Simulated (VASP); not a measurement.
# LaPd3: the relaxed cell at several levels, part 2 of 3

How close do the usual functionals, with and without dispersion, come to the cell of LaPd3? The start is a cell from a database of measured crystal structures.

VASP 6.6.1, plane waves and PAW; the level of theory is named at each step.

Still holding for the runs below: This run has no spin polarisation. Its electron count is odd, so without a moment it is a metal by construction. The k-mesh is coarse for a metal.

So far. Step 2 (Relaxation with PBEsol): It ends with forces that vanish by symmetry and a pressure of -0.06 GPa. The volume lies -5.5 % from that of the database's start, which holds the thermal and zero-point expansion of its experiment. The conventional cell has a = 4.149 Å.

### Step 3. Relaxation with LDA

This step: LDA; plane waves and PAW (La, Pd) (VASP 6.6.1).

LDA, the lowest rung, knows the local density alone.

File INCAR:

```
SYSTEM = LaPd3
PREC = Accurate
ENCUT = 520
EDIFF = 1E-06
NELM = 100
ISMEAR = -1
SIGMA = 0.05
LREAL = .FALSE.
ALGO = Normal
GGA = CA
NBANDS = 26
LASPH = .TRUE.
LORBIT = 11
LWAVE = .FALSE.
LCHARG = .FALSE.
KPAR = 2
IBRION = 2
NSW = 60
ISIF = 3
EDIFFG = -0.01
```

File POSCAR:

```
LaPd3
1.0
    4.2280000000      0.0000000000      0.0000000000
    0.0000000000      4.2280000000      0.0000000000
    0.0000000000      0.0000000000      4.2280000000
La Pd
1 3
Direct
    0.0000000000      0.0000000000      0.0000000000
    0.0000000000      0.5000000000      0.5000000000
    0.5000000000      0.0000000000      0.5000000000
    0.5000000000      0.5000000000      0.0000000000
```

File KPOINTS:

```
Automatic mesh
0
Gamma
5 5 5
0 0 0
```

PAW data sets: La and Pd (PBE family, release 64).

On the command line:

```console
$ mpirun -np 2 vasp_std
```

What it wrote:

```text
[banner, memory and clock lines left out]
running    2 mpi-ranks, on    1 nodes
 distrk:  each k-point on    1 cores,    2 groups
 distr:  one band on    1 cores,    1 groups

 POSCAR found type information on POSCAR LaPd
 POSCAR found :  2 types and       4 ions
 [... a notice as in an earlier step ...]

 LDA part: xc-table for (Slater(with rela. corr.)+CA(PZ))
 , standard interpolation
 POSCAR, INCAR and KPOINTS ok, starting setup
 FFT: planning ... GRIDC
 FFT: planning ... GRID_SOFT
 FFT: planning ... GRID
 WAVECAR not read
 entering main loop
       N       E                     dE             d eps       ncg     rms          rms(c)
DAV:   1     0.308535715553E+03    0.30854E+03   -0.17390E+04   568   0.227E+03
DAV:   2     0.297092237826E+02   -0.27883E+03   -0.26531E+03   594   0.358E+02
DAV:   3    -0.252849600579E+02   -0.54994E+02   -0.51313E+02   798   0.130E+02
DAV:   4    -0.299998855966E+02   -0.47149E+01   -0.45903E+01   922   0.529E+01
DAV:   5    -0.302500502021E+02   -0.25016E+00   -0.24851E+00   752   0.808E+00    0.133E+01
DAV:   6    -0.292154603796E+02    0.10346E+01   -0.39263E+01   878   0.507E+01    0.685E+00
DAV:   7    -0.282975121756E+02    0.91795E+00   -0.64336E+00   814   0.248E+01    0.270E+00
DAV:   8    -0.282184275352E+02    0.79085E-01   -0.57780E-01   904   0.584E+00    0.156E+00
DAV:   9    -0.282047638733E+02    0.13664E-01   -0.88704E-02   980   0.242E+00    0.314E-01
DAV:  10    -0.282039049967E+02    0.85888E-03   -0.35468E-03   752   0.504E-01    0.182E-01
DAV:  11    -0.282032332237E+02    0.67177E-03   -0.43540E-03   894   0.746E-01    0.282E-02
DAV:  12    -0.282032268779E+02    0.63458E-05   -0.24741E-04   816   0.150E-01    0.788E-03
DAV:  13    -0.282032272917E+02   -0.41384E-06   -0.12172E-05   768   0.264E-02    0.347E-03
DAV:  14    -0.282032272575E+02    0.34171E-07   -0.45947E-07   472   0.521E-03
   1 F= -.28203227E+02 E0= -.28198510E+02  d E =-.282032E+02
 curvature:   0.00 expect dE= 0.000E+00 dE for cont linesearch  0.000E+00
 trial: gam= 0.00000 g(F)=  0.000E+00 g(S)=  0.759E+00 ort = 0.000E+00 (trialstep = 0.100E+01)
 search vector abs. value=  0.759E+00
 bond charge predicted
       N       E                     dE             d eps       ncg     rms          rms(c)
DAV:   1    -0.427216231795E+02   -0.14518E+02   -0.28430E+02   588   0.134E+02    0.357E+01
DAV:   2    -0.307719603177E+02    0.11950E+02   -0.98463E+01   740   0.826E+01    0.983E+00
DAV:   3    -0.284121850909E+02    0.23598E+01   -0.89089E+00   824   0.282E+01    0.441E+00
DAV:   4    -0.281176526365E+02    0.29453E+00   -0.25106E+00   874   0.143E+01    0.224E+00
DAV:   5    -0.281363311880E+02   -0.18679E-01   -0.56220E-01   878   0.804E+00    0.174E+00
DAV:   6    -0.281315726898E+02    0.47585E-02   -0.17092E-01   930   0.385E+00    0.416E-01
DAV:   7    -0.281332190818E+02   -0.16464E-02   -0.33176E-02   848   0.198E+00    0.231E-01
DAV:   8    -0.281329248461E+02    0.29424E-03   -0.29814E-03   890   0.510E-01    0.485E-02
DAV:   9    -0.281329336458E+02   -0.87996E-05   -0.69213E-04   940   0.224E-01    0.267E-02
DAV:  10    -0.281329285868E+02    0.50590E-05   -0.32511E-05   790   0.548E-02    0.118E-02
DAV:  11    -0.281329268712E+02    0.17156E-05   -0.35248E-06   668   0.184E-02    0.905E-03
DAV:  12    -0.281329256575E+02    0.12137E-05   -0.89741E-06   838   0.259E-02    0.749E-04
DAV:  13    -0.281329257022E+02   -0.44724E-07   -0.44958E-07   348   0.428E-03
   2 F= -.28132926E+02 E0= -.28128288E+02  d E =0.703016E-01
[...]
3 F= -.28400292E+02 E0= -.28395516E+02  d E =-.197065E+00
 curvature:  -0.21 expect dE=-0.606E-04 dE for cont linesearch -0.606E-04
 ZBRENT: interpolating
 opt :   0.4918  next Energy=   -28.400346 (dE=-0.197E+00)
 bond charge predicted
       N       E                     dE             d eps       ncg     rms          rms(c)
DAV:   1    -0.284016850590E+02   -0.13931E-02   -0.25138E-02   634   0.132E+00    0.256E-01
DAV:   2    -0.284005966791E+02    0.10884E-02   -0.85981E-03   762   0.727E-01    0.975E-02
DAV:   3    -0.284003778147E+02    0.21886E-03   -0.10435E-03   850   0.334E-01    0.348E-02
DAV:   4    -0.284003559701E+02    0.21845E-04   -0.17634E-04   842   0.125E-01    0.111E-02
DAV:   5    -0.284003562375E+02   -0.26734E-06   -0.19767E-05   850   0.434E-02    0.747E-03
DAV:   6    -0.284003567944E+02   -0.55691E-06   -0.11707E-06   520   0.714E-03
   4 F= -.28400357E+02 E0= -.28395582E+02  d E =-.197130E+00
 curvature:  -0.18 expect dE=-0.730E-06 dE for cont linesearch -0.730E-06
 trial: gam= 0.00000 g(F)=  0.232E-63 g(S)=  0.396E-05 ort =-0.173E-02 (trialstep = 0.898E+00)
 search vector abs. value=  0.396E-05
 reached required accuracy - stopping structural energy minimisation
```

The job ended after 16 s (2 MPI ranks of Intel Xeon 6975P-C (Granite Rapids), shared host; peak memory 0.32 GiB).

OUTCAR, selected parts (step 3):

```text
The static configuration has the point symmetry O_h .

 Found     10 irreducible k-points:

   NELECT =      41.0000    total number of electrons

 E-fermi :  10.0282

 k-point     1 :       0.0000    0.0000    0.0000
  band No.  band energies     occupation
    ...
     16       8.9651      2.00000
     17       9.4087      1.99999
     18       9.9126      1.81958
     19       9.9126      1.81958
     20       9.9126      1.81958
     21      13.0155      0.00000
     22      13.0155      0.00000
     23      13.0155      0.00000
     24      13.4015      0.00000
     25      13.4015      0.00000
    ...

 k-point     2 :       0.2000    0.0000    0.0000
  band No.  band energies     occupation
    ...
     16       8.9294      2.00000
     17       9.1649      2.00000
     18       9.2583      2.00000
     19       9.2583      2.00000
     20       9.9133      1.81724
     21      11.6083      0.00000
     22      13.0292      0.00000
     23      13.0292      0.00000
     24      13.3005      0.00000
     25      13.4866      0.00000
    ...

  Total        0.0104635      0.0104635      0.0104635      0.0000000      0.0000000     -0.0000000
  in kB        0.2409227      0.2409227      0.2409227      0.0000000      0.0000000     -0.0000000
  external PRESSURE =       0.2409227 kB  Pullay stress =       0.0000000 kB

  energy-cutoff  :      520.00
  volume of cell :       69.58
      direct lattice vectors                 reciprocal lattice vectors
     4.113102865  0.000000000 -0.000000000     0.243125454 -0.000000000  0.000000000
     0.000000000  4.113102865  0.000000000    -0.000000000  0.243125454 -0.000000000
     0.000000000  0.000000000  4.113102865     0.000000000 -0.000000000  0.243125454

 POSITION                                       TOTAL-FORCE (eV/Angst)
 -----------------------------------------------------------------------------------
      0.00000      0.00000      0.00000         0.000000      0.000000      0.000000
      0.00000      2.05655      2.05655        -0.000000      0.000000      0.000000
      2.05655      0.00000      2.05655         0.000000     -0.000000      0.000000
      2.05655      2.05655     -0.00000         0.000000      0.000000      0.000000
 -----------------------------------------------------------------------------------
    total drift:                                0.000000     -0.000000     -0.000000

  FREE ENERGIE OF THE ION-ELECTRON SYSTEM (eV)
  ---------------------------------------------------
  free  energy   TOTEN  =       -28.4003567944 eV

  energy  without entropy=      -28.3908065635  energy(sigma->0) =      -28.39558168

 total charge
# of ion       s       p       d       f       tot
--------------------------------------------------
    1        2.105   5.559   0.935   0.270   8.869
    2        0.493   0.376   8.628   0.000   9.497
    3        0.493   0.376   8.628   0.000   9.497
    4        0.493   0.376   8.628   0.000   9.497
--------------------------------------------------
tot          3.586   6.687  26.818   0.270  37.360

[... 8 parts as in an earlier step ...]

[... 5 further parts left out ...]
```

CONTCAR:

```
LaPd3
   1.00000000000000
     4.1131028650963373    0.0000000000000000   -0.0000000000000000
     0.0000000000000000    4.1131028650963382    0.0000000000000000
     0.0000000000000000    0.0000000000000000    4.1131028650963382
  La              Pd
     1     3
Direct
     0.0000000000000000    0.0000000000000000    0.0000000000000000
     0.0000000000000000    0.5000000000000000    0.5000000000000000
     0.5000000000000000    0.0000000000000000    0.5000000000000000
     0.5000000000000000    0.5000000000000000    0.0000000000000000
```

The PAW data sets were made with PBE, though LDA sets exist; this is a small mismatch.

The steps of the relaxation:

| step | energy less that of the first step (eV) | largest force (eV/Å) | pressure (GPa) | volume (Å³) |
| --- | --- | --- | --- | --- |
| 1 | 0.0000 | 0.0000 | -9.71 | 75.58 |
| 2 | 0.0703 | 0.0000 | 15.96 | 63.73 |
| 3 | -0.1971 | 0.0000 | -0.21 | 69.70 |
| 4 | -0.1971 | 0.0000 | 0.02 | 69.58 |

| conventional cell, symmetrised | before | after | change |
| --- | --- | --- | --- |
| a (Å) | 4.228 | 4.113 | -2.7 % |
| b (Å) | 4.228 | 4.113 | -2.7 % |
| c (Å) | 4.228 | 4.113 | -2.7 % |
| volume (Å³/atom) | 18.89 | 17.40 | -7.9 % |

Final coordinates:

```
La Pd
1.0
     4.11310    0.00000    0.00000
     0.00000    4.11310    0.00000
     0.00000    0.00000    4.11310
La Pd
1 3
Direct
  0.00000 0.00000 0.00000
  0.00000 0.50000 0.50000
  0.50000 0.00000 0.50000
  0.50000 0.50000 0.00000
```

Numbers from this step:

* free energy (TOTEN): -28.40 eV
* energy at zero smearing: -28.40 eV
* Fermi energy: 10.03 eV
* pressure: 0.02409 GPa
* SCF cycles over all ionic steps: 43

It ends at 17.40 Å³/atom, -7.9 % from the start, with 0.02 GPa left. The conventional cell has a = 4.113 Å.

### Step 4. Relaxation with PBE

This step: PBE; plane waves and PAW (La, Pd) (VASP 6.6.1).

PBE, the usual starting point, adds the gradient of the density.

Changes to INCAR since step 3:

```diff
@@ -9,3 +9,3 @@
 ALGO = Normal
-GGA = CA
+GGA = PE
 NBANDS = 26
```

POSCAR is that of step 3.

KPOINTS is that of step 3.

On the command line:

```console
$ mpirun -np 2 vasp_std
```

What it wrote:

```text
[banner, memory and clock lines left out]
running    2 mpi-ranks, on    1 nodes
[...]
LDA part: xc-table for (Slater+PW92), standard interpolation
 POSCAR, INCAR and KPOINTS ok, starting setup
[...]
entering main loop
       N       E                     dE             d eps       ncg     rms          rms(c)
DAV:   1     0.316326083636E+03    0.31633E+03   -0.17453E+04   568   0.228E+03
DAV:   2     0.357769217401E+02   -0.28055E+03   -0.26657E+03   594   0.359E+02
DAV:   3    -0.200996367221E+02   -0.55877E+02   -0.51977E+02   806   0.130E+02
DAV:   4    -0.248121719409E+02   -0.47125E+01   -0.46229E+01   928   0.527E+01
[...]
DAV:  14    -0.237580658546E+02   -0.80069E-05   -0.10054E-04   960   0.883E-02    0.805E-03
DAV:  15    -0.237580661646E+02   -0.31001E-06   -0.14692E-05   880   0.312E-02    0.421E-03
DAV:  16    -0.237580665953E+02   -0.43072E-06   -0.14011E-06   616   0.856E-03
   1 F= -.23758067E+02 E0= -.23753576E+02  d E =-.237581E+02
[...]
reached required accuracy - stopping structural energy minimisation
```

It took 7.8 s on 2 MPI ranks; peak memory 0.36 GiB.

Parts of OUTCAR (step 4):

```text
  Total        0.0220703      0.0220703      0.0220703     -0.0000000      0.0000000      0.0000000
  in kB        0.4678582      0.4678582      0.4678582     -0.0000000      0.0000000      0.0000000
  external PRESSURE =       0.4678582 kB  Pullay stress =       0.0000000 kB

 POSITION                                       TOTAL-FORCE (eV/Angst)
 -----------------------------------------------------------------------------------
      0.00000      0.00000      0.00000         0.000000      0.000000      0.000000
      0.00000      2.11400      2.11400         0.000000      0.000000      0.000000
      2.11400      0.00000      2.11400         0.000000      0.000000      0.000000
      2.11400      2.11400      0.00000         0.000000      0.000000      0.000000
 -----------------------------------------------------------------------------------
    total drift:                                0.000000     -0.000000     -0.000000

  FREE ENERGIE OF THE ION-ELECTRON SYSTEM (eV)
  ---------------------------------------------------
  free  energy   TOTEN  =       -23.7580665953 eV

  energy  without entropy=      -23.7490850856  energy(sigma->0) =      -23.75357584

[... 2 parts as in an earlier step ...]

[... 2 further parts left out ...]
[key lines of the parts left out:]
E-fermi :   9.2057
```

Little changed from the start: no atom moved by 0.005 Å and no cell edge by 0.1 %.

It ends at 18.89 Å³/atom, under 0.05 % from the start, with 0.05 GPa left. The conventional cell has a = 4.228 Å.

### Step 5. Relaxation with r2SCAN

This step: r2SCAN; plane waves and PAW (La, Pd) (VASP 6.6.1).

r2SCAN adds the kinetic-energy density, costs more than a GGA and is run with LASPH.

Changes to INCAR since step 4:

```diff
@@ -9,5 +9,5 @@
 ALGO = Normal
-GGA = PE
+METAGGA = R2SCAN
+LASPH = .TRUE.
 NBANDS = 26
-LASPH = .TRUE.
 LORBIT = 11
```

POSCAR is that of step 4.

KPOINTS is that of step 4.

On the command line:

```console
$ mpirun -np 2 vasp_std
```

What it wrote:

```text
[banner, memory and clock lines left out]
running    2 mpi-ranks, on    1 nodes
[...]
[... a notice as in an earlier step ...]

 LDA part: xc-table for (None), standard interpolation
 POSCAR, INCAR and KPOINTS ok, starting setup
[...]
entering main loop
       N       E                     dE             d eps       ncg     rms          rms(c)
DAV:   1     0.241812479010E+03    0.24181E+03   -0.17999E+04   568   0.233E+03
DAV:   2    -0.504061243768E+02   -0.29222E+03   -0.27695E+03   596   0.369E+02
DAV:   3    -0.110682542188E+03   -0.60276E+02   -0.55955E+02   790   0.138E+02
DAV:   4    -0.115564606819E+03   -0.48821E+01   -0.47875E+01   896   0.559E+01
[...]
DAV:  12    -0.101940566616E+03    0.74346E-04   -0.61630E-04   896   0.232E-01    0.133E-02
DAV:  13    -0.101940578248E+03   -0.11631E-04   -0.37058E-05   768   0.458E-02    0.462E-03
DAV:  14    -0.101940578933E+03   -0.68552E-06   -0.23457E-06   632   0.113E-02
   1 F= -.10194058E+03 E0= -.10193643E+03  d E =-.101941E+03
[...]
2 F= -.10194116E+03 E0= -.10193700E+03  d E =-.580346E-03
 trial-energy change:   -0.000580  1 .order    0.000187   -0.036220    0.036595
 step:   0.5132(harm=  0.4974)  dis= 0.00000  next Energy=  -101.949977 (dE=-0.940E-02)
[...]
N       E                     dE             d eps       ncg     rms          rms(c)
DAV:   1    -0.102091599092E+03   -0.15044E+00   -0.29778E+00   622   0.143E+01    0.254E+00
DAV:   2    -0.101963836095E+03    0.12776E+00   -0.87226E-01   750   0.741E+00    0.877E-01
DAV:   3    -0.101951923025E+03    0.11913E-01   -0.74555E-02   842   0.292E+00    0.405E-01
DAV:   4    -0.101949944635E+03    0.19784E-02   -0.16806E-02   850   0.118E+00    0.132E-01
DAV:   5    -0.101949972964E+03   -0.28328E-04   -0.14359E-03   846   0.374E-01    0.746E-02
DAV:   6    -0.101950034134E+03   -0.61171E-04   -0.24094E-04   860   0.776E-02    0.239E-02
DAV:   7    -0.101950049292E+03   -0.15158E-04   -0.97372E-05   916   0.734E-02    0.141E-02
DAV:   8    -0.101950044793E+03    0.44992E-05   -0.33128E-05   910   0.506E-02    0.244E-03
DAV:   9    -0.101950045338E+03   -0.54527E-06   -0.75170E-07   406   0.746E-03
   3 F= -.10195005E+03 E0= -.10194589E+03  d E =-.946640E-02
[...]
reached required accuracy - stopping structural energy minimisation
```

Wall time 46 s (2 MPI ranks); peak memory 0.38 GiB; 89 s of CPU time.

(Part 2 of 3 ends here.)

[Lines on the potential files, build, host, timing and source positions are cut from VASP's logs without a mark.]

[Logs are printed without paths, hosts, clocks, repeated set-up lines and the standing remarks that a program may print on its own settings, such as how far it seeks lower states.]

[Hosts, paths, dates, database ids (printed as entryN), source tags and the programs' standing remarks are cut or masked in the printed files.]

[A measured line is paired with the nearest computed mode of its activity, which favours agreement.]

[In band tables of VASP the shares of atoms and orbitals are scaled to a sum of 1 inside the atoms' spheres.]
